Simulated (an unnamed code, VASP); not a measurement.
**Ag2O: VASP beside the unnamed code**

One calculation is typed for both programs; each brings its own data sets. How far apart do they land? The cell is taken from a series of runs on this material, whose earlier steps may have relaxed, scaled, displaced or heated it; both programs get it as it stands.

Program: the unnamed code. Level of theory: plane waves, with VASP 6.6.1 beside it; PBEsol. Results are calculated unless marked as measured.

### 1. The starting structure

Symmetry: Pn-3m, No. 224, cubic system. Conventional cell: a = 4.731 Å, b = 4.731 Å, c = 4.731 Å, α = 90.00°, β = 90.00°, γ = 90.00°. Nearest to Ag lie 2 O at 2.05 Å. O has 4 Ag at 2.05 Å nearest. Farther neighbours and most contacts between anions are not listed.

Coordinates:

```xyz
6
Lattice="4.7306 0.0000 0.0000 0.0000 4.7306 0.0000 0.0000 0.0000 4.7306" Properties=species:S:1:pos:R:3 pbc="T T T"
Ag    3.5480    3.5480    3.5480
Ag    3.5480    1.1827    1.1827
Ag    1.1827    1.1827    3.5480
Ag    1.1827    3.5480    1.1827
O     0.0000    0.0000    0.0000
O     2.3653    2.3653    2.3653
```

### 2. VASP: relaxation of cell and atoms, PBEsol

The relaxed volume is the usual yardstick between codes: in a stiff, nearly cubic crystal its relative difference is about their pressure difference at one cell divided by the bulk modulus.

Lines of VASP's logs that name or quote its potential files are left out.

Contents of INCAR:

```
  ALGO = Normal
  EDIFF = 1E-7
  EDIFFG = -0.005
  ENCUT = 600
  GGA = PS
  IBRION = 2
  ISIF = 3
  ISMEAR = 0
  LASPH = T
  LCHARG = F
  LREAL = F
  LWAVE = F
  NELM = 80
  NSW = 80
  PREC = Accurate
  SIGMA = 0.1
```

Contents of POSCAR:

```
Ag2O
1.0
    4.7306100000      0.0000000000      0.0000000000
    0.0000000000      4.7306100000      0.0000000000
    0.0000000000      0.0000000000      4.7306100000
Ag O
4 2
Direct
    0.7500000000      0.7500000000      0.7500000000
    0.7500000000      0.2500000000      0.2500000000
    0.2500000000      0.2500000000      0.7500000000
    0.2500000000      0.7500000000      0.2500000000
    0.0000000000      0.0000000000      0.0000000000
    0.5000000000      0.5000000000      0.5000000000
```

Contents of KPOINTS:

```
k-points
0
Gamma
  6 6 6
```

Potentials, in the order of the species: Ag and O (PBE family, release 64).

On the command line:

```
mpirun -np 1 vasp_std > vasp.out
```

Numbers of over 12 decimals in the logs are rounded to 6 here.

What it wrote:

```text
[banner, memory and clock lines left out]
POSCAR found type information on POSCAR AgO
 POSCAR found :  2 types and       6 ions
|                                                                             |
|                                                                             |
|     You enforced a specific xc type in the INCAR file but a different       |
|     [... a line on the potential file left out ...]
|     I HOPE YOU KNOW WHAT YOU ARE DOING!                                     |
|                                                                             |

 LDA part: xc-table for (Slater+PW92), standard interpolation
 POSCAR, INCAR and KPOINTS ok, starting setup
 FFT: planning ... GRIDC
 FFT: planning ... GRID_SOFT
 FFT: planning ... GRID
 WAVECAR not read
 entering main loop
N       E                     dE             d eps       ncg     rms          rms(c)
DAV:   1     0.419342256519E+03    0.41934E+03   -0.31744E+04  1320   0.184E+03
DAV:   2    -0.930920705010E+00   -0.42027E+03   -0.40772E+03  1437   0.386E+02
DAV:   3    -0.274094979861E+02   -0.26479E+02   -0.26141E+02  1559   0.921E+01
DAV:   4    -0.278391638042E+02   -0.42967E+00   -0.42837E+00  1386   0.124E+01
DAV:   5    -0.278430507858E+02   -0.38870E-02   -0.38857E-02  1510   0.119E+00    0.202E+01
DAV:   6    -0.242672650260E+02    0.35758E+01   -0.23150E+01  1612   0.370E+01    0.126E+01
DAV:   7    -0.239962590505E+02    0.27101E+00   -0.21591E+00  1449   0.123E+01    0.895E+00
DAV:   8    -0.240936195129E+02   -0.97360E-01   -0.15600E+00  1418   0.665E+00    0.402E+00
DAV:   9    -0.239660134517E+02    0.12761E+00   -0.39246E-01  1679   0.398E+00    0.919E-01
DAV:  10    -0.239639061268E+02    0.21073E-02   -0.44679E-02  1340   0.119E+00    0.150E-01
DAV:  11    -0.239639584677E+02   -0.52341E-04   -0.52950E-04  1543   0.141E-01    0.129E-01
DAV:  12    -0.239639636619E+02   -0.51943E-05   -0.95943E-05  1536   0.750E-02    0.580E-02
DAV:  13    -0.239639261068E+02    0.37555E-04   -0.15684E-04  1911   0.927E-02    0.113E-02
DAV:  14    -0.239639273084E+02   -0.12016E-05   -0.14784E-05  1333   0.249E-02    0.943E-03
DAV:  15    -0.239639268964E+02    0.41205E-06   -0.10378E-06  1287   0.605E-03    0.203E-03
DAV:  16    -0.239639268364E+02    0.59979E-07   -0.30039E-08   685   0.130E-03
   1 F= -.23963927E+02 E0= -.23963371E+02  d E =-.239639E+02
       N       E                     dE             d eps       ncg     rms          rms(c)
DAV:   1    -0.244256139833E+02   -0.46169E+00   -0.75177E+00  1418   0.212E+01    0.460E+00
DAV:   2    -0.239817183689E+02    0.44390E+00   -0.19920E+00  1499   0.958E+00    0.172E+00
DAV:   3    -0.239745785354E+02    0.71398E-02   -0.21851E-02  1362   0.118E+00    0.112E+00
DAV:   4    -0.239719545013E+02    0.26240E-02   -0.44865E-03  1435   0.453E-01    0.276E-01
DAV:   5    -0.239717524718E+02    0.20203E-03   -0.46034E-04  1410   0.196E-01    0.163E-02
DAV:   6    -0.239717601311E+02   -0.76593E-05   -0.73303E-05  1472   0.492E-02    0.163E-02
DAV:   7    -0.239717609160E+02   -0.78490E-06   -0.18001E-05  1484   0.233E-02    0.563E-03
DAV:   8    -0.239717603780E+02    0.53796E-06   -0.26208E-06  1514   0.105E-02    0.204E-03
DAV:   9    -0.239717603915E+02   -0.13424E-07   -0.14262E-07   846   0.246E-03
   2 F= -.23971760E+02 E0= -.23971234E+02  d E =-.783356E-02
       N       E                     dE             d eps       ncg     rms          rms(c)
DAV:   1    -0.240029696546E+02   -0.31209E-01   -0.50298E-01  1402   0.554E+00    0.121E+00
DAV:   2    -0.239737098356E+02    0.29260E-01   -0.12900E-01  1508   0.242E+00    0.482E-01
DAV:   3    -0.239731150918E+02    0.59474E-03   -0.17716E-03  1553   0.365E-01    0.324E-01
DAV:   4    -0.239729252135E+02    0.18988E-03   -0.34607E-04  1394   0.134E-01    0.115E-01
DAV:   5    -0.239728825874E+02    0.42626E-04   -0.47381E-05  1456   0.700E-02    0.706E-03
DAV:   6    -0.239728836087E+02   -0.10213E-05   -0.14554E-05  1497   0.212E-02    0.701E-03
DAV:   7    -0.239728831515E+02    0.45722E-06   -0.14944E-06  1323   0.690E-03    0.203E-03
DAV:   8    -0.239728830728E+02    0.78677E-07   -0.11243E-07   730   0.230E-03
   3 F= -.23972883E+02 E0= -.23972347E+02  d E =-.895624E-02
[... lines that VASP prints between these steps are left out, but for these:]
 reached required accuracy - stopping structural energy minimisation
```

OUTCAR, selected parts (step 2):

```text
 ion  position               nearest neighbor table
   1  0.750  0.750  0.750-   5 2.05   6 2.05   4 3.35   2 3.35   3 3.35   2 3.35   4 3.35   2 3.35
                             3 3.35   2 3.35   3 3.35   4 3.35   4 3.35   3 3.35
   2  0.750  0.250  0.250-   5 2.05   6 2.05   4 3.35   1 3.35   3 3.35   1 3.35   3 3.35   1 3.35
                             4 3.35   1 3.35   3 3.35   4 3.35   3 3.35   4 3.35
   3  0.250  0.250  0.750-   5 2.05   6 2.05   4 3.35   1 3.35   2 3.35   2 3.35   4 3.35   1 3.35
                             4 3.35   4 3.35   1 3.35   2 3.35   2 3.35   1 3.35
   4  0.250  0.750  0.250-   5 2.05   6 2.05   3 3.35   1 3.35   2 3.35   1 3.35   3 3.35   2 3.35
                             3 3.35   3 3.35   1 3.35   2 3.35   1 3.35   2 3.35
   5  0.000  0.000  0.000-   1 2.05   2 2.05   3 2.05   4 2.05
   6  0.500  0.500  0.500-   1 2.05   2 2.05   3 2.05   4 2.05

----------------------------------------------------------------------------------------

  volume of cell :     105.8648

  direct lattice vectors                    reciprocal lattice vectors
     4.730610000  0.000000000  0.000000000     0.211389229  0.000000000  0.000000000
     0.000000000  4.730610000  0.000000000     0.000000000  0.211389229  0.000000000
     0.000000000  0.000000000  4.730610000     0.000000000  0.000000000  0.211389229

 Following reciprocal coordinates:
            Coordinates               Weight
  0.000000  0.000000  0.000000      1.000000
  0.166667  0.000000  0.000000      6.000000
  0.333333  0.000000  0.000000      6.000000
  0.500000  0.000000  0.000000      3.000000
[...]
26       3.2741      2.00000
     27       3.7995      2.00000
     28       3.9444      2.00000
     29       6.5155      0.00000
     30       7.5009      0.00000
     31       8.1115      0.00000
     32       9.0551      0.00000
     33       9.8085      0.00000

 k-point    15 :       0.5000    0.3333    0.1667
  band No.  band energies     occupation
      1     -14.0832      2.00000
      2     -13.8093      2.00000
      3      -2.0773      2.00000
      4      -2.0626      2.00000
      5      -1.7008      2.00000
      6      -0.7850      2.00000
      7      -0.5294      2.00000
      8      -0.5231      2.00000
      9       0.6177      2.00000
     10       0.6960      2.00000
     11       0.7225      2.00000
     12       1.0416      2.00000
     13       1.0602      2.00000
     14       1.1328      2.00000
     15       1.1876      2.00000
     16       1.2703      2.00000
     17       1.3064      2.00000
     18       1.3842      2.00000
     19       1.6194      2.00000
     20       1.6992      2.00000
     21       1.7367      2.00000
     22       1.7863      2.00000
     23       2.3118      2.00000
     24       2.4841      2.00000
     25       3.0043      2.00000
     26       3.1968      2.00000
     27       3.6764      2.00000
     28       3.9559      2.00000
     29       6.6453      0.00000
     30       7.3621      0.00000
     31       8.1270      0.00000
     32       8.6871      0.00000
     33      10.1247      0.00000

 k-point    16 :       0.5000    0.5000    0.1667
  band No.  band energies     occupation
      1     -14.1021      2.00000
      2     -13.7856      2.00000
      3      -2.1099      2.00000
      4      -2.1099      2.00000
      5      -1.7658      2.00000
      6      -0.7075      2.00000
      7      -0.4268      2.00000
      8      -0.4268      2.00000
      9       0.6044      2.00000
     10       0.7094      2.00000
     11       0.7094      2.00000
     12       1.0752      2.00000
     13       1.0752      2.00000
     14       1.0925      2.00000
     15       1.0990      2.00000
     16       1.2450      2.00000
     17       1.4160      2.00000
     18       1.4160      2.00000
     19       1.5957      2.00000
     20       1.6160      2.00000
     21       1.7214      2.00000
     22       1.7717      2.00000
     23       2.3851      2.00000
     24       2.3851      2.00000
     25       3.2571      2.00000
     26       3.2571      2.00000
     27       3.5377      2.00000
     28       3.9080      2.00000
     29       6.3722      0.00000
     30       7.5844      0.00000
     31       8.1816      0.00000
     32       8.1816      0.00000
     33      10.3207      0.00000

 k-point    17 :       0.3333    0.3333    0.3333
  band No.  band energies     occupation
      1     -14.1523      2.00000
      2     -13.7309      2.00000
      3      -2.1543      2.00000
      4      -2.1543      2.00000
      5      -1.8646      2.00000
      6      -0.6183      2.00000
      7      -0.2710      2.00000
      8      -0.2710      2.00000
      9       0.4925      2.00000
     10       0.5438      2.00000
     11       0.5438      2.00000
     12       1.1012      2.00000
     13       1.1012      2.00000
     14       1.1244      2.00000
     15       1.1244      2.00000
     16       1.2628      2.00000
     17       1.4597      2.00000
     18       1.4977      2.00000
     19       1.4977      2.00000
     20       1.8316      2.00000
     21       1.8316      2.00000
     22       1.8601      2.00000
     23       2.1954      2.00000
     24       2.1954      2.00000
     25       2.9715      2.00000
     26       3.5702      2.00000
     27       3.7333      2.00000
     28       3.7333      2.00000
     29       6.8654      0.00000
     30       7.7488      0.00000
     31       7.7488      0.00000
     32       8.6184      0.00000
     33       9.6377      0.00000

------------------------ aborting loop because EDIFF is reached ----------------------------------------

  FORCE on cell =-STRESS in cart. coord.  units (eV):
  Direction    XX          YY          ZZ          XY          YZ          ZX
  --------------------------------------------------------------------------------------
  augment   380.57454   380.57454   380.57454    -0.00000    -0.00000    -0.00000
  -------------------------------------------------------------------------------------
  Total        0.0006466      0.0006466      0.0006466     -0.0000000      0.0000000      0.0000000
  in kB        0.0099618      0.0099618      0.0099618     -0.0000000      0.0000000      0.0000000
  external PRESSURE =       0.0099618 kB  Pullay stress =       0.0000000 kB

 VOLUME and BASIS-vectors are now :
 -----------------------------------------------------------------------------
  energy-cutoff  :      600.00
  volume of cell :      103.99
      direct lattice vectors                 reciprocal lattice vectors
     4.702540096 -0.000000000  0.000000000     0.212651031  0.000000000  0.000000000
    -0.000000000  4.702540096  0.000000000     0.000000000  0.212651031  0.000000000
    -0.000000000  0.000000000  4.702540096     0.000000000  0.000000000  0.212651031

 POSITION                                       TOTAL-FORCE (eV/Angst)
 -----------------------------------------------------------------------------------
      3.52691      3.52691      3.52691        -0.000000     -0.000000      0.000000
      3.52691      1.17564      1.17564        -0.000000      0.000000      0.000000
      1.17564      1.17564      3.52691        -0.000000     -0.000000     -0.000000
      1.17564      3.52691      1.17564         0.000000      0.000000     -0.000000
      0.00000      0.00000      0.00000         0.000000      0.000000      0.000000
      2.35127      2.35127      2.35127         0.000000      0.000000      0.000000
 -----------------------------------------------------------------------------------
    total drift:                                0.000000      0.000000      0.000000

  FREE ENERGIE OF THE ION-ELECTRON SYSTEM (eV)
  ---------------------------------------------------
  free  energy   TOTEN  =       -23.9728830728 eV

  energy  without entropy=      -23.9718101906  energy(sigma->0) =      -23.97234663

 reached required accuracy - stopping structural energy minimisation

[... 3 further parts left out ...]
```

(Continued in part 2 of 2.)

[Lines on the potential files, build, host, timing and source positions are cut from VASP's logs without a mark.]

[Logs are printed without paths, hosts, clocks, repeated set-up lines and the standing remarks that a program may print on its own settings, such as how far it seeks lower states.]

[Hosts, paths, dates, database ids (printed as entryN), source tags and the programs' standing remarks are cut or masked in the printed files.]

[VASP runs that did not converge can be left out without a line of their own.]
